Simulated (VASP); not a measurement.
# Cu3Pd (P4/mmm) in VASP: single point with PBEsol

Aim: the single point of Cu3Pd with PBEsol.

All numbers are computed with VASP 6.6.1; they aren't measurements. Logs are shortened: lines on timing, memory, paths and dates and some standing lists are left out, and cuts for length are marked.

### 1 The cell of the first run

It takes space group P4/mmm (No. 123, tetragonal). The conventional cell has a = 3.709 Å, b = 3.709 Å, c = 3.435 Å, α = 90.00°, β = 90.00°, γ = 90.00°. Cu (site symmetry mmm) has 8 Cu at 2.53 to 2.62 Å and 4 Pd at 2.53 Å within 3.3 Å. Cu (site symmetry 4/mmm) has 8 Cu at 2.53 Å and 4 Pd at 2.62 Å within 3.3 Å. Pd (site symmetry 4/mmm) has 12 Cu at 2.53 to 2.62 Å within 3.3 Å.

### 2 Single point, PBEsol (uniaxial strain along c: -6.0 %)

The input, INCAR:

```
SYSTEM = Cu3Pd
PREC = Accurate
ENCUT = 520
EDIFF = 1E-6
ISMEAR = 0
SIGMA = 0.1
LREAL = .FALSE.
LASPH = .TRUE.
NELM = 100
ALGO = Fast
ISIF = 2
LWAVE = .FALSE.
LCHARG = .FALSE.
GGA = PS
NBANDS = 30
```

The input, KPOINTS:

```
Automatic mesh
0
G
  14 14 14
  0 0 0
```

The input, POSCAR:

```
Cu3Pd
1.0
    3.7086097601      0.0000000000      0.0000000000
    0.0000000000      3.7086097601      0.0000000000
    0.0000000000      0.0000000000      3.4345745562
Cu Pd
3 1
Direct
    0.0000000000      0.5000000000      0.5000000000
    0.5000000000      0.0000000000      0.5000000000
    0.5000000000      0.5000000000      0.0000000000
    0.0000000000      0.0000000000      0.0000000000
```

Potentials or basis: VASP PAW PBE potentials, release 64 (Cu, Pd).

Command:

```sh
$ cat potpaw_PBE.64/Cu/POTCAR potpaw_PBE.64/Pd/POTCAR > POTCAR
$ mpirun -np 1 vasp_std > vasp.out
```

OUTCAR:

```text
SYSTEM = Cu3Pd
   PREC = Accurate
   ENCUT = 520
   EDIFF = 1E-6
   ISMEAR = 0
   LREAL = .FALSE.
   LASPH = .TRUE.
   NELM = 100
   ISIF = 2
   GGA = PS

 ion  position               nearest neighbor table
   1  0.000  0.500  0.500-   3 2.53   4 2.53   3 2.53   4 2.53   4 2.53   4 2.53   3 2.53   3 2.53
                             2 2.62   2 2.62   2 2.62   2 2.62
   2  0.500  0.000  0.500-   3 2.53   4 2.53   3 2.53   4 2.53   3 2.53   3 2.53   4 2.53   4 2.53
                             1 2.62   1 2.62   1 2.62   1 2.62
   3  0.500  0.500  0.000-   1 2.53   2 2.53   1 2.53   2 2.53   2 2.53   2 2.53   1 2.53   1 2.53
                             4 2.62   4 2.62   4 2.62   4 2.62
   4  0.000  0.000  0.000-   1 2.53   2 2.53   1 2.53   2 2.53   1 2.53   1 2.53   2 2.53   2 2.53
                             3 2.62   3 2.62   3 2.62   3 2.62

  LATTYP: Found a simple tetragonal cell.
 ALAT       =     3.7086097601
 C/A-ratio  =     0.9261083744

  Lattice vectors:

 A1 = (   3.7086097601,   0.0000000000,   0.0000000000)
 A2 = (   0.0000000000,   3.7086097601,   0.0000000000)
 A3 = (   0.0000000000,   0.0000000000,   3.4345745562)

Analysis of symmetry for initial positions (statically):
=====================================================================
 Subroutine PRICEL returns:
 Original cell was already a primitive cell.

 Routine SETGRP: Setting up the symmetry group for a
 simple tetragonal supercell.

 Subroutine GETGRP returns: Found 16 space group operations
 (whereof 16 operations were pure point group operations)
 out of a pool of 16 trial point group operations.

The static configuration has the point symmetry D_4h.

Analysis of symmetry for dynamics (positions and initial velocities):
=====================================================================
 Subroutine PRICEL returns:
 Original cell was already a primitive cell.

 Routine SETGRP: Setting up the symmetry group for a
 simple tetragonal supercell.

 Subroutine GETGRP returns: Found 16 space group operations
 (whereof 16 operations were pure point group operations)
 out of a pool of 16 trial point group operations.

The dynamic configuration has the point symmetry D_4h.

 Subroutine INISYM returns: Found 16 space group operations
 (whereof 16 operations are pure point group operations),
 and found     1 'primitive' translations

----------------------------------------------------------------------------------------

                                     Primitive cell

  volume of cell :      47.2384

  direct lattice vectors                    reciprocal lattice vectors
     3.708609760  0.000000000  0.000000000     0.269642822  0.000000000  0.000000000
     0.000000000  3.708609760  0.000000000     0.000000000  0.269642822  0.000000000
     0.000000000  0.000000000  3.434574556     0.000000000  0.000000000  0.291156877

  length of vectors
     3.708609760  3.708609760  3.434574556     0.269642822  0.269642822  0.291156877

  position of ions in fractional coordinates (direct lattice)
     0.000000000  0.500000000  0.500000000
     0.500000000  0.000000000  0.500000000
     0.500000000  0.500000000  0.000000000
     0.000000000  0.000000000  0.000000000

  ion indices of the primitive-cell ions
   primitive index   ion index
                 1           1
                 2           2
                 3           3
                 4           4

----------------------------------------------------------------------------------------

 KPOINTS: Automatic mesh

Automatic generation of k-mesh.
 Grid dimensions read from file:
 generate k-points for:   14   14   14

 Generating k-lattice:

  Cartesian coordinates                     Fractional coordinates (reciprocal lattice)
     0.019260202  0.000000000  0.000000000     0.071428571  0.000000000  0.000000000
     0.000000000  0.019260202  0.000000000     0.000000000  0.071428571  0.000000000
     0.000000000  0.000000000  0.020796920     0.000000000  0.000000000  0.071428571

  Length of vectors
     0.019260202  0.019260202  0.020796920

  Shift w.r.t. Gamma in fractional coordinates (k-lattice)
     0.000000000  0.000000000  0.000000000

 Subroutine IBZKPT returns following result:
 ===========================================

 Found    288 irreducible k-points:

 Following reciprocal coordinates:
            Coordinates               Weight
  0.000000  0.000000  0.000000      1.000000
  0.071429  0.000000  0.000000      4.000000
  0.142857  0.000000  0.000000      4.000000
  0.214286  0.000000  0.000000      4.000000
  0.285714  0.000000  0.000000      4.000000
  0.357143  0.000000  0.000000      4.000000
[... 16 lines left out ...]
  0.285714  0.214286  0.000000      8.000000
  0.357143  0.214286  0.000000      8.000000
 [... further k-points ...]
   k-points           NKPTS =    288   k-points in BZ     NKDIM =    288   number of bands    NBANDS=     30
   number of dos      NEDOS =    301   number of ions     NIONS =      4
   total plane-waves  NPLWV =  21952
   dimension x,y,z NGX =    28 NGY =   28 NGZ =   28
   dimension x,y,z NGXF=    56 NGYF=   56 NGZF=   56
   ions per type =               3   1
   NGX,Y,Z   is equivalent  to a cutoff of  12.55, 12.55, 13.55 a.u.
   NGXF,Y,Z  is equivalent  to a cutoff of  25.10, 25.10, 27.11 a.u.
 SYSTEM =  Cu3Pd
   PREC   = accura    normal or accurate (medium, high low for compatibility)
   ISTART =      0    job   : 0-new  1-cont  2-samecut
   ICHARG =      2    charge: 1-file 2-atom 10-const
   ISPIN  =      1    spin polarized calculation?
   LNONCOLLINEAR =      F non collinear calculations
   LSORBIT =      F    spin-orbit coupling
   LASPH  =      T    aspherical Exc in radial PAW
   ENCUT  =  520.0 eV  38.22 Ry    6.18 a.u.   6.90  6.90  6.39*2*pi/ulx,y,z
   NELM   =    100;   NELMIN=  2; NELMDL= -5     # of ELM steps
   EDIFF  = 0.1E-05   stopping-criterion for ELM
   LREAL  =      F    real-space projection
   EDIFFG = 0.1E-04   stopping-criterion for IOM
   NSW    =      0    number of steps for IOM
   IBRION =     -1    ionic relax: 0-MD 1-quasi-New 2-CG
   NFREE  =      0    steps in history (QN), initial steepest desc. (CG)
   ISIF   =      2    stress and relaxation
   ISYM   =      2    0-nonsym 1-usesym 2-fastsym
   POTIM  = 0.5000    time-step for ionic-motion
   TEBEG  =    0.0;   TEEND  =   0.0 temperature during run
   PSTRESS=    0.0 pullay stress
   NELECT =      43.0000    total number of electrons
   NUPDOWN=      -1.0000    fix difference up-down
   EMIN   =  10.00;   EMAX   =-10.00  energy-range for DOS
   EFERMI =   0.00;   METHOD = LEGACY
   ISMEAR =     0;   SIGMA  =   0.10  broadening in eV -4-tet -1-fermi 0-gaus
   EFERMI_NEDOS =   21; number of points for ismear=-14 and -15
   IALGO  =     68    algorithm
   IMIX   =      4    mixing-type and parameters
     AMIX     =   0.40;   BMIX     =  1.00
     AMIX_MAG =   1.60;   BMIX_MAG =  1.00
  volume/ion in A,a.u.               =      11.81        79.70
  Fermi-wavevector in a.u.,A,eV,Ry     =   1.586594  2.998229 34.249697  2.517282
  Thomas-Fermi vector in A             =   2.685882
   LORBIT       =      0    0 simple, 1 ext, 2 COOP (PROOUT), +10 PAW based schemes
   GGA     = PS    functional components
   LHFCALC =     F    Hartree Fock is set to
   AEXX    =    0.0000 exact exchange contribution
   IVDW    =     0    specifies the selected vdW correction
   LEPSILON=     F    determine dielectric tensor
   LRPA    =     F    only Hartree local field effects (RPA)
 non-spin polarized calculation
 RMM-DIIS sequential band-by-band and
 Gauss-broadening in eV      SIGMA  =   0.10
  energy-cutoff  :      520.00
  volume of cell :       47.24
 maximum number of plane-waves:      1293
 NGX is ok and might be reduce to    28
   NGX = 13   NGY = 13   NGZ = 13

 number of electron      43.0000080 magnetization

 Free energy of the ion-electron system (eV)
  ---------------------------------------------------
  ext. energy  EPLUGINS =         0.00000000
  ---------------------------------------------------
  free energy    TOTEN  =       -19.21776347 eV

  energy without entropy =      -19.21153137  energy(sigma->0) =      -19.21464742

 E-fermi :   8.7497     XC(G=0): -13.3952

 val. band max:        8.7489444606   @ k =   0.5000   0.0000   0.4286
 cond. band min:       8.7505274484   @ k =   0.4286   0.0714   0.5000
 fundamental gap:      0.0015829878
 Fermi energy:         8.7497125591

 k-point     1 :       0.0000    0.0000    0.0000
  band No.  band energies     occupation
      1      -0.3522      2.00000
      2       3.1663      2.00000
      3       3.2007      2.00000
      4       3.9517      2.00000
      5       4.0394      2.00000
      6       4.0394      2.00000
[... 22 lines left out ...]
     29      20.6882      0.00000
     30      21.8499      0.00000

 k-point     2 :       0.0714    0.0000    0.0000
  band No.  band energies     occupation
      1      -0.2903      2.00000
      2       3.1932      2.00000
      3       3.2283      2.00000
      4       3.9731      2.00000
      5       4.0569      2.00000
      6       4.0668      2.00000
[... 22 lines left out ...]
     29      20.5716      0.00000
     30      21.8080      0.00000

 k-point     3 :       0.1429    0.0000    0.0000
  band No.  band energies     occupation
      1      -0.1061      2.00000
      2       3.2617      2.00000
      3       3.3101      2.00000
      4       4.0374      2.00000
      5       4.1082      2.00000
      6       4.1488      2.00000
[... 22 lines left out ...]
     29      20.2733      0.00000
     30      21.5479      0.00000

 k-point     4 :       0.2143    0.0000    0.0000
  band No.  band energies     occupation
      1       0.1958      2.00000
      2       3.3318      2.00000
      3       3.4405      2.00000
      4       4.1442      2.00000
      5       4.1901      2.00000
      6       4.2828      2.00000
[... 616 lines left out ...]
     29      21.4380      0.00000
     30      21.4625      0.00000

 k-point    23 :       0.2857    0.2143    0.0000
  band No.  band energies     occupation
      1       1.1083      2.00000
      2       3.6423      2.00000
      3       3.8044      2.00000
      4       4.3722      2.00000
      5       4.4723      2.00000
      6       4.5382      2.00000
[... 22 lines left out ...]
     29      21.3001      0.00000
     30      21.7520      0.00000

 k-point    24 :       0.3571    0.2143    0.0000
  band No.  band energies     occupation
      1       1.5827      2.00000
      2       3.5106      2.00000
      3       3.9925      2.00000
      4       4.4751      2.00000
      5       4.5907      2.00000
      6       4.6998      2.00000
[... 22 lines left out ...]
     29      21.0702      0.00000
     30      22.9743      0.00000

 [... further k-points ...]

------------------------ aborting loop because EDIFF is reached ----------------------------------------

  FORCE on cell =-STRESS in cart. coord.  units (eV):
  Direction    XX          YY          ZZ          XY          YZ          ZX
  --------------------------------------------------------------------------------------
  -------------------------------------------------------------------------------------
  Total        1.7057114      1.7057114      2.7547489      0.0000000      0.0000000      0.0000000
  in kB       57.8523393     57.8523393     93.4323717      0.0000000      0.0000000      0.0000000
  external PRESSURE =      69.7123501 kB  Pullay stress =       0.0000000 kB

 VOLUME and BASIS-vectors are now :
 -----------------------------------------------------------------------------
  energy-cutoff  :      520.00
  volume of cell :       47.24
      direct lattice vectors                 reciprocal lattice vectors
     3.708609760  0.000000000  0.000000000     0.269642822  0.000000000  0.000000000
     0.000000000  3.708609760  0.000000000     0.000000000  0.269642822  0.000000000
     0.000000000  0.000000000  3.434574556     0.000000000  0.000000000  0.291156877

 POSITION                                       TOTAL-FORCE (eV/Angst)
 -----------------------------------------------------------------------------------
      0.00000      1.85430      1.71729         0.000000      0.000000      0.000000
      1.85430      0.00000      1.71729         0.000000      0.000000      0.000000
      1.85430      1.85430      0.00000         0.000000      0.000000      0.000000
      0.00000      0.00000      0.00000         0.000000      0.000000      0.000000
 -----------------------------------------------------------------------------------
    total drift:                                0.000000      0.000000      0.000000

  FREE ENERGIE OF THE ION-ELECTRON SYSTEM (eV)
  ---------------------------------------------------
  free  energy   TOTEN  =       -19.2177634708 eV

  energy  without entropy=      -19.2115313655  energy(sigma->0) =      -19.21464742
```

Wall time 3.5 min (1 thread of Intel Xeon 6975P-C (Granite Rapids), shared host); peak memory 0.43 GiB.

What came out:

```
Free energy            : -19.2178 eV
Pressure               : 7.0 GPa
Band gap on the k mesh : zero (an odd number of electrons rules out a gap without spin polarisation)
```

Levels at points of the mesh, in eV from the Fermi level:
| k point | band 20 | band 21 | band 22 | band 23 | band 24 | band 25 |
| --- | --- | --- | --- | --- | --- | --- |
| (0.00, 0.00, 0.00) | -0.27 | -0.27 | 1.51 | 1.51 | 3.22 | 8.06 |
| (0.50, 0.00, 0.00) | -1.20 | -1.18 | -0.30 | 6.55 | 6.74 | 7.94 |
| (0.50, 0.50, 0.00) | -1.81 | -0.17 | -0.17 | 0.84 | 1.07 | 10.41 |
| (0.00, 0.00, 0.50) | -1.35 | -1.32 | -0.67 | 7.14 | 7.14 | 7.56 |
| (0.50, 0.00, 0.50) | -1.60 | 0.17 | 0.20 | 1.40 | 1.46 | 9.32 |
| (0.50, 0.50, 0.50) | -0.88 | -0.59 | -0.33 | -0.33 | -0.19 | 5.09 |

Caveat: the cell differs from its parent crystal (uniaxial strain along c: -6.0 %); the cell stands under pressure; the PAW data sets were made with another functional, which shifts forces and pressure a little.
